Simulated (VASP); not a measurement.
# SrMg (Fm-3m) in VASP: single point with PBE

Aim: the single point of SrMg with PBE.

Everything below comes from runs of VASP 6.6.1. Logs are shortened: lines on timing, memory, paths and dates and some standing lists are left out, and cuts for length are marked.

### 1 Starting point

The structure is cubic, space group Fm-3m (No. 225). Conventional cell: a = 6.999 Å, b = 6.999 Å, c = 6.999 Å, α = 90.00°, β = 90.00°, γ = 90.00°. Sr (site symmetry m-3m) has 6 Mg at 3.50 Å as nearest neighbours. Mg (site symmetry m-3m) has 6 Sr at 3.50 Å as nearest neighbours.

The cell comes from a database or a generator and needn't be the stable form of this composition.

### 2 Single point, PBE, collinear spin, zero start

Input file INCAR:

```
SYSTEM = SrMg
ALGO = Fast
EDIFF = 1E-6
ENCUT = 520
GGA = PE
ISIF = 2
ISMEAR = 0
ISPIN = 2
LASPH = .True.
LCHARG = .False.
LORBIT = 11
LREAL = .False.
LWAVE = .False.
MAGMOM = 0 0
NBANDS = 17
NELM = 150
PREC = Accurate
SIGMA = 0.1
```

Input file KPOINTS:

```
k-points
0
Gamma
  6 6 6
  0 0 0
```

Input file POSCAR:

```
SrMg
1.0
    0.0000000000      3.4995000000      3.4995000000
    3.4995000000      0.0000000000      3.4995000000
    3.4995000000      3.4995000000      0.0000000000
Sr Mg
1 1
Direct
    0.5000000000      0.5000000000      0.5000000000
    0.0000000000      0.0000000000      0.0000000000
```

Potentials or basis: VASP PAW PBE potentials, release 64 (Sr_sv, Mg).

Started as:

```sh
$ cat potpaw_PBE.64/Sr_sv/POTCAR potpaw_PBE.64/Mg/POTCAR > POTCAR
$ mpirun -np 1 vasp_std > vasp.out
```

OUTCAR:

```text
SYSTEM = SrMg
   EDIFF = 1E-6
   ENCUT = 520
   GGA = PE
   ISIF = 2
   ISMEAR = 0
   ISPIN = 2
   LASPH = .True.
   LORBIT = 11
   LREAL = .False.
   NELM = 150
   PREC = Accurate

 ion  position               nearest neighbor table
   1  0.500  0.500  0.500-   2 3.50   2 3.50   2 3.50   2 3.50   2 3.50   2 3.50
   2  0.000  0.000  0.000-   1 3.50   1 3.50   1 3.50   1 3.50   1 3.50   1 3.50

  LATTYP: Found a face centered cubic cell.
 ALAT       =     6.9990000000

  Lattice vectors:

 A1 = (   0.0000000000,   3.4995000000,   3.4995000000)
 A2 = (   3.4995000000,   0.0000000000,   3.4995000000)
 A3 = (   3.4995000000,   3.4995000000,   0.0000000000)

Analysis of symmetry for initial positions (statically):
=====================================================================
 Subroutine PRICEL returns:
 Original cell was already a primitive cell.

 Routine SETGRP: Setting up the symmetry group for a
 face centered cubic supercell.

 Subroutine GETGRP returns: Found 48 space group operations
 (whereof 48 operations were pure point group operations)
 out of a pool of 48 trial point group operations.

The static configuration has the point symmetry O_h .

Analysis of symmetry for dynamics (positions and initial velocities):
=====================================================================
 Subroutine PRICEL returns:
 Original cell was already a primitive cell.

 Routine SETGRP: Setting up the symmetry group for a
 face centered cubic supercell.

 Subroutine GETGRP returns: Found 48 space group operations
 (whereof 48 operations were pure point group operations)
 out of a pool of 48 trial point group operations.

The dynamic configuration has the point symmetry O_h .

Analysis of structural, dynamic, and magnetic symmetry:
=====================================================================
 Subroutine PRICEL returns:
 Original cell was already a primitive cell.

 Routine SETGRP: Setting up the symmetry group for a
 face centered cubic supercell.

 Subroutine GETGRP returns: Found 48 space group operations
 (whereof 48 operations were pure point group operations)
 out of a pool of 48 trial point group operations.

The overall configuration has the point symmetry O_h .

 Subroutine INISYM returns: Found 48 space group operations
 (whereof 48 operations are pure point group operations),
 and found     1 'primitive' translations

----------------------------------------------------------------------------------------

                                     Primitive cell

  volume of cell :      85.7133

  direct lattice vectors                    reciprocal lattice vectors
     0.000000000  3.499500000  3.499500000    -0.142877554  0.142877554  0.142877554
     3.499500000  0.000000000  3.499500000     0.142877554 -0.142877554  0.142877554
     3.499500000  3.499500000  0.000000000     0.142877554  0.142877554 -0.142877554

  length of vectors
     4.949040362  4.949040362  4.949040362     0.247471183  0.247471183  0.247471183

  position of ions in fractional coordinates (direct lattice)
     0.500000000  0.500000000  0.500000000
     0.000000000  0.000000000  0.000000000

  ion indices of the primitive-cell ions
   primitive index   ion index
                 1           1
                 2           2

----------------------------------------------------------------------------------------

 KPOINTS: k-points

Automatic generation of k-mesh.
 Grid dimensions read from file:
 generate k-points for:    6    6    6

 Generating k-lattice:

  Cartesian coordinates                     Fractional coordinates (reciprocal lattice)
    -0.023812926  0.023812926  0.023812926     0.166666667  0.000000000  0.000000000
     0.023812926 -0.023812926  0.023812926     0.000000000  0.166666667  0.000000000
     0.023812926  0.023812926 -0.023812926     0.000000000  0.000000000  0.166666667

  Length of vectors
     0.041245197  0.041245197  0.041245197

  Shift w.r.t. Gamma in fractional coordinates (k-lattice)
     0.000000000  0.000000000  0.000000000

 Subroutine IBZKPT returns following result:
 ===========================================

 Found     16 irreducible k-points:

 Following reciprocal coordinates:
            Coordinates               Weight
  0.000000  0.000000  0.000000      1.000000
  0.166667  0.000000  0.000000      8.000000
  0.333333  0.000000  0.000000      8.000000
  0.500000  0.000000  0.000000      4.000000
  0.166667  0.166667  0.000000      6.000000
  0.333333  0.166667  0.000000     24.000000
[... 8 lines left out ...]
 -0.333333  0.333333  0.166667     24.000000
 -0.333333  0.500000  0.166667     12.000000
   k-points           NKPTS =     16   k-points in BZ     NKDIM =     16   number of bands    NBANDS=     17
   number of dos      NEDOS =    301   number of ions     NIONS =      2
   total plane-waves  NPLWV =  64000
   dimension x,y,z NGX =    40 NGY =   40 NGZ =   40
   dimension x,y,z NGXF=    80 NGYF=   80 NGZF=   80
   ions per type =               1   1
   NGX,Y,Z   is equivalent  to a cutoff of  13.44, 13.44, 13.44 a.u.
   NGXF,Y,Z  is equivalent  to a cutoff of  26.87, 26.87, 26.87 a.u.
 SYSTEM =  SrMg
   PREC   = accura    normal or accurate (medium, high low for compatibility)
   ISTART =      0    job   : 0-new  1-cont  2-samecut
   ICHARG =      2    charge: 1-file 2-atom 10-const
   ISPIN  =      2    spin polarized calculation?
   LNONCOLLINEAR =      F non collinear calculations
   LSORBIT =      F    spin-orbit coupling
   LASPH  =      T    aspherical Exc in radial PAW
   ENCUT  =  520.0 eV  38.22 Ry    6.18 a.u.   9.20  9.20  9.20*2*pi/ulx,y,z
   NELM   =    150;   NELMIN=  2; NELMDL= -5     # of ELM steps
   EDIFF  = 0.1E-05   stopping-criterion for ELM
   LREAL  =      F    real-space projection
   EDIFFG = 0.1E-04   stopping-criterion for IOM
   NSW    =      0    number of steps for IOM
   IBRION =     -1    ionic relax: 0-MD 1-quasi-New 2-CG
   NFREE  =      0    steps in history (QN), initial steepest desc. (CG)
   ISIF   =      2    stress and relaxation
   ISYM   =      2    0-nonsym 1-usesym 2-fastsym
   POTIM  = 0.5000    time-step for ionic-motion
   TEBEG  =    0.0;   TEEND  =   0.0 temperature during run
   PSTRESS=    0.0 pullay stress
   NELECT =      12.0000    total number of electrons
   NUPDOWN=      -1.0000    fix difference up-down
   EMIN   =  10.00;   EMAX   =-10.00  energy-range for DOS
   EFERMI =   0.00;   METHOD = LEGACY
   ISMEAR =     0;   SIGMA  =   0.10  broadening in eV -4-tet -1-fermi 0-gaus
   EFERMI_NEDOS =   21; number of points for ismear=-14 and -15
   IALGO  =     68    algorithm
   IMIX   =      4    mixing-type and parameters
     AMIX     =   0.40;   BMIX     =  1.00
     AMIX_MAG =   1.60;   BMIX_MAG =  1.00
  volume/ion in A,a.u.               =      42.86       289.21
  Fermi-wavevector in a.u.,A,eV,Ry     =   0.850066  1.606392  9.831733  0.722612
  Thomas-Fermi vector in A             =   1.965985
   LORBIT       =     11    0 simple, 1 ext, 2 COOP (PROOUT), +10 PAW based schemes
   GGA     = PE    functional components
   LHFCALC =     F    Hartree Fock is set to
   AEXX    =    0.0000 exact exchange contribution
   IVDW    =     0    specifies the selected vdW correction
   LEPSILON=     F    determine dielectric tensor
   LRPA    =     F    only Hartree local field effects (RPA)
 spin polarized calculation
 RMM-DIIS sequential band-by-band and
 Gauss-broadening in eV      SIGMA  =   0.10
  energy-cutoff  :      520.00
  volume of cell :       85.71
 maximum number of plane-waves:      2332
 NGX is ok and might be reduce to    40
   NGX = 19   NGY = 19   NGZ = 19

 number of electron      12.0000000 magnetization       0.0000182

 number of electron      12.0000000 magnetization      -0.0000321

 Free energy of the ion-electron system (eV)
  ---------------------------------------------------
  ext. energy  EPLUGINS =         0.00000000
  ---------------------------------------------------
  free energy    TOTEN  =        -2.69169479 eV

  energy without entropy =       -2.67651762  energy(sigma->0) =       -2.68410621

 E-fermi :   1.3092     XC(G=0):  -7.4183

 val. band max:        1.2511273197   @ k =  -0.3333   0.5000   0.1667
 cond. band min:       1.3589460623   @ k =   0.3333   0.1667   0.0000
 fundamental gap:      0.1078187426
 Fermi energy:         1.3091695275

 spin component 1

 k-point     1 :       0.0000    0.0000    0.0000
  band No.  band energies     occupation
      1     -35.0994      1.00000
      2     -17.0717      1.00000
      3     -17.0717      1.00000
      4     -17.0717      1.00000
      5      -3.1674      1.00000
      6       3.2116      0.00000
[... 9 lines left out ...]
     16      10.9439      0.00000
     17      10.9537      0.00000
[... 281 lines left out ...]
 k-point    16 :      -0.3333    0.5000    0.1667
  band No.  band energies     occupation
      1     -35.0971      1.00000
      2     -17.1070      1.00000
      3     -17.0947      1.00000
      4     -17.0891      1.00000
      5      -0.8778      1.00000
      6       0.7737      1.00000
[... 9 lines left out ...]
     16       9.4621      0.00000
     17      10.6901      0.00000
 Fermi energy:         1.3091695275

 spin component 2

 k-point     1 :       0.0000    0.0000    0.0000
  band No.  band energies     occupation
      1     -35.0993      1.00000
      2     -17.0717      1.00000
      3     -17.0717      1.00000
      4     -17.0717      1.00000
      5      -3.1674      1.00000
      6       3.2116      0.00000
[... 9 lines left out ...]
     16      10.9432      0.00000
     17      10.9562      0.00000
[... 281 lines left out ...]
 k-point    16 :      -0.3333    0.5000    0.1667
  band No.  band energies     occupation
      1     -35.0971      1.00000
      2     -17.1071      1.00000
      3     -17.0948      1.00000
      4     -17.0891      1.00000
      5      -0.8778      1.00000
      6       0.7737      1.00000
[... 9 lines left out ...]
     16       9.4621      0.00000
     17      10.6830      0.00000

------------------------ aborting loop because EDIFF is reached ----------------------------------------

  FORCE on cell =-STRESS in cart. coord.  units (eV):
  Direction    XX          YY          ZZ          XY          YZ          ZX
  --------------------------------------------------------------------------------------
  -------------------------------------------------------------------------------------
  Total        0.0260253      0.0260253      0.0260253      0.0000000      0.0000000      0.0000000
  in kB        0.4864735      0.4864735      0.4864735      0.0000000      0.0000000      0.0000000
  external PRESSURE =       0.4864735 kB  Pullay stress =       0.0000000 kB

 VOLUME and BASIS-vectors are now :
 -----------------------------------------------------------------------------
  energy-cutoff  :      520.00
  volume of cell :       85.71
      direct lattice vectors                 reciprocal lattice vectors
     0.000000000  3.499500000  3.499500000    -0.142877554  0.142877554  0.142877554
     3.499500000  0.000000000  3.499500000     0.142877554 -0.142877554  0.142877554
     3.499500000  3.499500000  0.000000000     0.142877554  0.142877554 -0.142877554

 POSITION                                       TOTAL-FORCE (eV/Angst)
 -----------------------------------------------------------------------------------
      3.49950      3.49950      3.49950         0.000000      0.000000     -0.000000
      0.00000      0.00000      0.00000        -0.000000     -0.000000      0.000000
 -----------------------------------------------------------------------------------
    total drift:                               -0.000000     -0.000000      0.000000

  FREE ENERGIE OF THE ION-ELECTRON SYSTEM (eV)
  ---------------------------------------------------
  free  energy   TOTEN  =        -2.6916947948 eV

  energy  without entropy=       -2.6765176249  energy(sigma->0) =       -2.68410621

 total charge

# of ion       s       p       d       tot
------------------------------------------
    1        2.036   5.745   0.152   7.934
    2        0.282   0.080   0.002   0.364
--------------------------------------------------
tot          2.318   5.825   0.154   8.297

 magnetization (x)

# of ion       s       p       d       tot
------------------------------------------
    1       -0.000   0.000  -0.000  -0.000
    2        0.000  -0.000  -0.000   0.000
--------------------------------------------------
tot         -0.000   0.000  -0.000  -0.000
```

Wall time 29 s (1 thread of Intel Xeon 6975P-C (Granite Rapids), shared host); peak memory 0.28 GiB.

What came out:

```
Free energy                                           : -2.6917 eV
Pressure                                              : 0.0 GPa
Band gap on the k mesh                                : none (metal or under the smearing width)
Net moment                                            : 0.00 μB per cell
Valence electrons inside the program's atomic spheres : Sr 7.93; Mg 0.36
```
